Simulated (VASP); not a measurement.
# Sr3Ca (P6_3/mmc) in VASP: further runs, part 2 of 2

VASP 6.6.1. Earlier steps stand in the parts before.

### Step 3. Single point, PBEsol+D3(BJ)

INCAR

```
SYSTEM = Sr3Ca
PREC     = Accurate       ! precision mode
ENCUT    = 520            ! plane-wave cutoff, eV
EDIFF    = 1E-6           ! SCF threshold, eV
ISMEAR   = 1              ! smearing method
SIGMA    = 0.1            ! smearing width, eV
LREAL    = .False.        ! projectors in reciprocal space
LASPH    = .True.         ! aspherical terms in the spheres
NELM     = 80             ! most SCF steps
ALGO     = Normal         ! electronic algorithm
ISIF     = 2              ! what is computed and relaxed
LWAVE    = .False.        ! write WAVECAR
LCHARG   = .True.         ! write CHGCAR
GGA      = PS             ! functional
IVDW     = 12             ! dispersion correction
LELF     = .True.         ! ELF
LVHAR    = .True.       
NBANDS   = 50             ! bands
```

KPOINTS

```
Automatic mesh
0
Gamma
  4 4 4
  0 0 0
```

POSCAR

```
Sr3Ca
1.0
    8.4381500000      0.0000000000      0.0000000000
   -4.2190700000      7.3076500000      0.0000000000
    0.0000000000      0.0000000000      6.8907800000
Sr Ca
6 2
Direct
    0.3370900000      0.1685400000      0.7500000000
    0.8314600000      0.1685400000      0.7500000000
    0.8314600000      0.6629100000      0.7500000000
    0.6629100000      0.8314600000      0.2500000000
    0.1685400000      0.8314600000      0.2500000000
    0.1685400000      0.3370900000      0.2500000000
    0.6666666667      0.3333333333      0.2500000000
    0.3333333333      0.6666666667      0.7500000000
```

Potentials or basis: VASP PAW PBE potentials, release 64 (Sr_sv, Ca_sv).

Command:

```sh
$ cat potpaw_PBE.64/Sr_sv/POTCAR potpaw_PBE.64/Ca_sv/POTCAR > POTCAR
$ mpirun -np 1 vasp_std > vasp.out
```

OUTCAR:

```text
SYSTEM = Sr3Ca
   PREC = Accurate
   ENCUT = 520
   EDIFF = 1E-6
   ISMEAR = 1
   LREAL = .False.
   LASPH = .True.
   NELM = 80
   ISIF = 2
   GGA = PS
   IVDW = 12
 IVDW          = 12

 ion  position               nearest neighbor table
   1  0.337  0.169  0.750-   2 4.17   3 4.17   5 4.24   5 4.24   6 4.24   6 4.24   2 4.27   3 4.27

   2  0.831  0.169  0.750-   3 4.17   1 4.17   4 4.24   4 4.24   6 4.24   6 4.24   3 4.27   1 4.27

   3  0.831  0.663  0.750-   2 4.17   1 4.17   5 4.24   5 4.24   4 4.24   4 4.24   2 4.27   1 4.27

   4  0.663  0.831  0.250-   5 4.17   6 4.17   2 4.24   2 4.24   3 4.24   3 4.24   5 4.27   6 4.27

   5  0.169  0.831  0.250-   6 4.17   4 4.17   1 4.24   1 4.24   3 4.24   3 4.24   6 4.27   4 4.27

   6  0.169  0.337  0.250-   5 4.17   4 4.17   2 4.24   2 4.24   1 4.24   1 4.24   5 4.27   4 4.27

   7  0.667  0.333  0.250-
   8  0.333  0.667  0.750-

  LATTYP: Found a hexagonal cell.
 ALAT       =     8.4381500000
 C/A-ratio  =     0.8166221269

  Lattice vectors:

 A1 = (   8.4381500000,   0.0000000000,   0.0000000000)
 A2 = (  -4.2190700000,   7.3076500000,   0.0000000000)
 A3 = (   0.0000000000,   0.0000000000,   6.8907800000)

Analysis of symmetry for initial positions (statically):
=====================================================================
 Subroutine PRICEL returns:
 Original cell was already a primitive cell.

 Routine SETGRP: Setting up the symmetry group for a
 hexagonal supercell.

 Subroutine GETGRP returns: Found  8 space group operations
 (whereof  4 operations were pure point group operations)
 out of a pool of 24 trial point group operations.

The static configuration has the point symmetry C_2h.
 The point group associated with its full space group is D_2h.

Analysis of symmetry for dynamics (positions and initial velocities):
=====================================================================
 Subroutine PRICEL returns:
 Original cell was already a primitive cell.

 Routine SETGRP: Setting up the symmetry group for a
 hexagonal supercell.

 Subroutine GETGRP returns: Found  8 space group operations
 (whereof  4 operations were pure point group operations)
 out of a pool of 24 trial point group operations.

The dynamic configuration has the point symmetry C_2h.
 The point group associated with its full space group is D_2h.

 Subroutine INISYM returns: Found  8 space group operations
 (whereof  4 operations are pure point group operations),
 and found     1 'primitive' translations

----------------------------------------------------------------------------------------

                                     Primitive cell

  volume of cell :     424.9065

  direct lattice vectors                    reciprocal lattice vectors
     8.438150000  0.000000000  0.000000000     0.118509389  0.068421368  0.000000000
    -4.219070000  7.307650000  0.000000000     0.000000000  0.136842898  0.000000000
     0.000000000  0.000000000  6.890780000     0.000000000  0.000000000  0.145121452

  length of vectors
     8.438150000  8.438145542  6.890780000     0.136842825  0.136842898  0.145121452

  position of ions in fractional coordinates (direct lattice)
     0.337090000  0.168540000  0.750000000
     0.831460000  0.168540000  0.750000000
     0.831460000  0.662910000  0.750000000
[... 49 lines left out ...]
  0.500000  0.500000  0.000000      1.000000
  0.250000  0.250000  0.000000      2.000000
[... 13 lines left out ...]
  0.250000  0.250000  0.500000      2.000000
 -0.250000  0.500000  0.500000      4.000000
   k-points           NKPTS =     21   k-points in BZ     NKDIM =     21   number of bands    NBANDS=     50
   number of dos      NEDOS =    301   number of ions     NIONS =      8
   total plane-waves  NPLWV = 221184
   dimension x,y,z NGX =    64 NGY =   64 NGZ =   54
   dimension x,y,z NGXF=   128 NGYF=  128 NGZF=  108
   ions per type =               6   2
   NGX,Y,Z   is equivalent  to a cutoff of  12.61, 12.61, 13.03 a.u.
   NGXF,Y,Z  is equivalent  to a cutoff of  25.22, 25.22, 26.06 a.u.
 SYSTEM =  Sr3Ca
   PREC   = accura    normal or accurate (medium, high low for compatibility)
   ISTART =      0    job   : 0-new  1-cont  2-samecut
   ICHARG =      2    charge: 1-file 2-atom 10-const
   ISPIN  =      1    spin polarized calculation?
   LNONCOLLINEAR =      F non collinear calculations
   LSORBIT =      F    spin-orbit coupling
   LASPH  =      T    aspherical Exc in radial PAW
   ENCUT  =  520.0 eV  38.22 Ry    6.18 a.u.  15.69 15.69 12.81*2*pi/ulx,y,z
   NELM   =     80;   NELMIN=  2; NELMDL= -5     # of ELM steps
   EDIFF  = 0.1E-05   stopping-criterion for ELM
   LREAL  =      F    real-space projection
   EDIFFG = 0.1E-04   stopping-criterion for IOM
   NSW    =      0    number of steps for IOM
   IBRION =     -1    ionic relax: 0-MD 1-quasi-New 2-CG
   NFREE  =      0    steps in history (QN), initial steepest desc. (CG)
   ISIF   =      2    stress and relaxation
   ISYM   =      2    0-nonsym 1-usesym 2-fastsym
   POTIM  = 0.5000    time-step for ionic-motion
   TEBEG  =    0.0;   TEEND  =   0.0 temperature during run
   PSTRESS=    0.0 pullay stress
   NELECT =      80.0000    total number of electrons
   NUPDOWN=      -1.0000    fix difference up-down
   EMIN   =  10.00;   EMAX   =-10.00  energy-range for DOS
   EFERMI =   0.00;   METHOD = LEGACY
   ISMEAR =     1;   SIGMA  =   0.10  broadening in eV -4-tet -1-fermi 0-gaus
   EFERMI_NEDOS =   21; number of points for ismear=-14 and -15
   IALGO  =     38    algorithm
   IMIX   =      4    mixing-type and parameters
     AMIX     =   0.40;   BMIX     =  1.00
     AMIX_MAG =   1.60;   BMIX_MAG =  1.00
  volume/ion in A,a.u.               =      53.11       358.43
  Fermi-wavevector in a.u.,A,eV,Ry     =   0.938297  1.773124 11.978589  0.880401
  Thomas-Fermi vector in A             =   2.065495
   LORBIT       =      0    0 simple, 1 ext, 2 COOP (PROOUT), +10 PAW based schemes
   GGA     = PS    functional components
   LHFCALC =     F    Hartree Fock is set to
   AEXX    =    0.0000 exact exchange contribution
   IVDW    =    12    specifies the selected vdW correction
   LEPSILON=     F    determine dielectric tensor
   LRPA    =     F    only Hartree local field effects (RPA)
 non-spin polarized calculation
 Methfessel and Paxton  Order N= 1 SIGMA  =   0.10
  energy-cutoff  :      520.00
  volume of cell :      424.91
 maximum number of plane-waves:     11468
 NGX is ok and might be reduce to    64
   NGX = 31   NGY = 31   NGZ = 25

 number of electron      80.0000000 magnetization

 Free energy of the ion-electron system (eV)
  ---------------------------------------------------
  ext. energy  EPLUGINS =         0.00000000
  ---------------------------------------------------
  free energy    TOTEN  =       -15.12216289 eV

  energy without entropy =      -15.12973848  energy(sigma->0) =      -15.12468809

 E-fermi :   1.5279     XC(G=0):  -7.4359

 val. band max:        1.5234495581   @ k =  -0.2500   0.5000   0.0000
 cond. band min:       1.5311805229   @ k =   0.5000   0.5000   0.0000
 fundamental gap:      0.0077309648
 Fermi energy:         1.5279413168

 k-point     1 :       0.0000    0.0000    0.0000
  band No.  band energies     occupation
      1     -40.7769      2.00000
      2     -40.7768      2.00000
      3     -35.0153      2.00000
      4     -35.0048      2.00000
      5     -35.0043      2.00000
      6     -35.0043      2.00000
[... 1102 lines left out ...]
     49       2.6442     -0.00000
     50       2.6445     -0.00000

------------------------ aborting loop because EDIFF is reached ----------------------------------------

 Edisp (eV)   -1.78353

 E8    (eV) :    -1.3442

  FORCE on cell =-STRESS in cart. coord.  units (eV):
  Direction    XX          YY          ZZ          XY          YZ          ZX
  --------------------------------------------------------------------------------------
  -------------------------------------------------------------------------------------
  Total      -4.42250    -4.42225    -3.66638     0.00021    -0.00000    -0.00000
  in kB     -16.67574   -16.67478   -13.82465     0.00080    -0.00000    -0.00000
  external pressure =      -15.73 kB  Pullay stress =        0.00 kB

 VOLUME and BASIS-vectors are now :
 -----------------------------------------------------------------------------
  energy-cutoff  :      520.00
  volume of cell :      424.91
      direct lattice vectors                 reciprocal lattice vectors
     8.438150000  0.000000000  0.000000000     0.118509389  0.068421368  0.000000000
    -4.219070000  7.307650000  0.000000000     0.000000000  0.136842898  0.000000000
     0.000000000  0.000000000  6.890780000     0.000000000  0.000000000  0.145121452

 POSITION                                       TOTAL-FORCE (eV/Angst)
 -----------------------------------------------------------------------------------
      2.13333      1.23163      5.16809         0.018246      0.010582      0.000000
      6.30490      1.23163      5.16809        -0.018294      0.010562     -0.000000
      4.21912      4.84431      5.16809        -0.000041     -0.021093      0.000000
      2.08575      6.07602      1.72270        -0.018246     -0.010582      0.000000
     -2.08582      6.07602      1.72270         0.018294     -0.010562      0.000000
     -0.00004      2.46334      1.72270         0.000041      0.021093      0.000000
      4.21908      2.43588      1.72270        -0.000020      0.000011      0.000000
      0.00000      4.87177      5.16809         0.000020     -0.000011      0.000000
 -----------------------------------------------------------------------------------
    total drift:                               -0.000000      0.000000     -0.000000

  FREE ENERGIE OF THE ION-ELECTRON SYSTEM (eV)
  ---------------------------------------------------
  free  energy   TOTEN  =       -16.9056904115 eV

  energy  without entropy=      -16.9132660048  energy(sigma->0) =      -16.90821561
```

Wall time 13 min (1 thread of Oxide Virtual Turin-like, shared host); peak memory 0.7 GiB.

What came out:

* Free energy: -16.9057 eV
* Pressure: -1.6 GPa
* Largest force: 0.021 eV/Å
* Band gap on the k mesh: zero (bands 40 and 41 overlap by 0.13 eV)
* Dispersion energy per atom: -0.223 eV

Forces on the atoms (eV/Å):
```
Sr   0.018  0.011  0.000
Sr  -0.018  0.011  0.000
Sr   0.000 -0.021  0.000
Sr  -0.018 -0.011  0.000
Sr   0.018 -0.011  0.000
Sr   0.000  0.021  0.000
Ca   0.000  0.000  0.000
Ca   0.000  0.000  0.000
```

Levels at points of the mesh, in eV from the Fermi level:
```tsv
k point	band 37	band 38	band 39	band 40	band 41	band 42	band 43	band 44
(0.00, 0.00, 0.00)	-1.08	-0.62	-0.60	-0.60	-0.13	0.06	0.16	0.16
(0.50, 0.00, 0.00)	-0.37	-0.33	-0.10	0.00	0.11	0.12	0.16	0.26
(0.50, 0.50, 0.00)	-0.37	-0.33	-0.10	0.00	0.11	0.12	0.16	0.26
(0.00, 0.00, 0.50)	-0.73	-0.73	-0.73	-0.73	0.14	0.14	0.14	0.14
(0.50, 0.00, 0.50)	-0.85	-0.85	-0.79	-0.79	0.41	0.41	0.58	0.58
(0.50, 0.50, 0.50)	-0.85	-0.85	-0.79	-0.79	0.41	0.41	0.58	0.58
```

Caveat: the PAW data sets were made with another functional, which shifts forces and pressure a little.
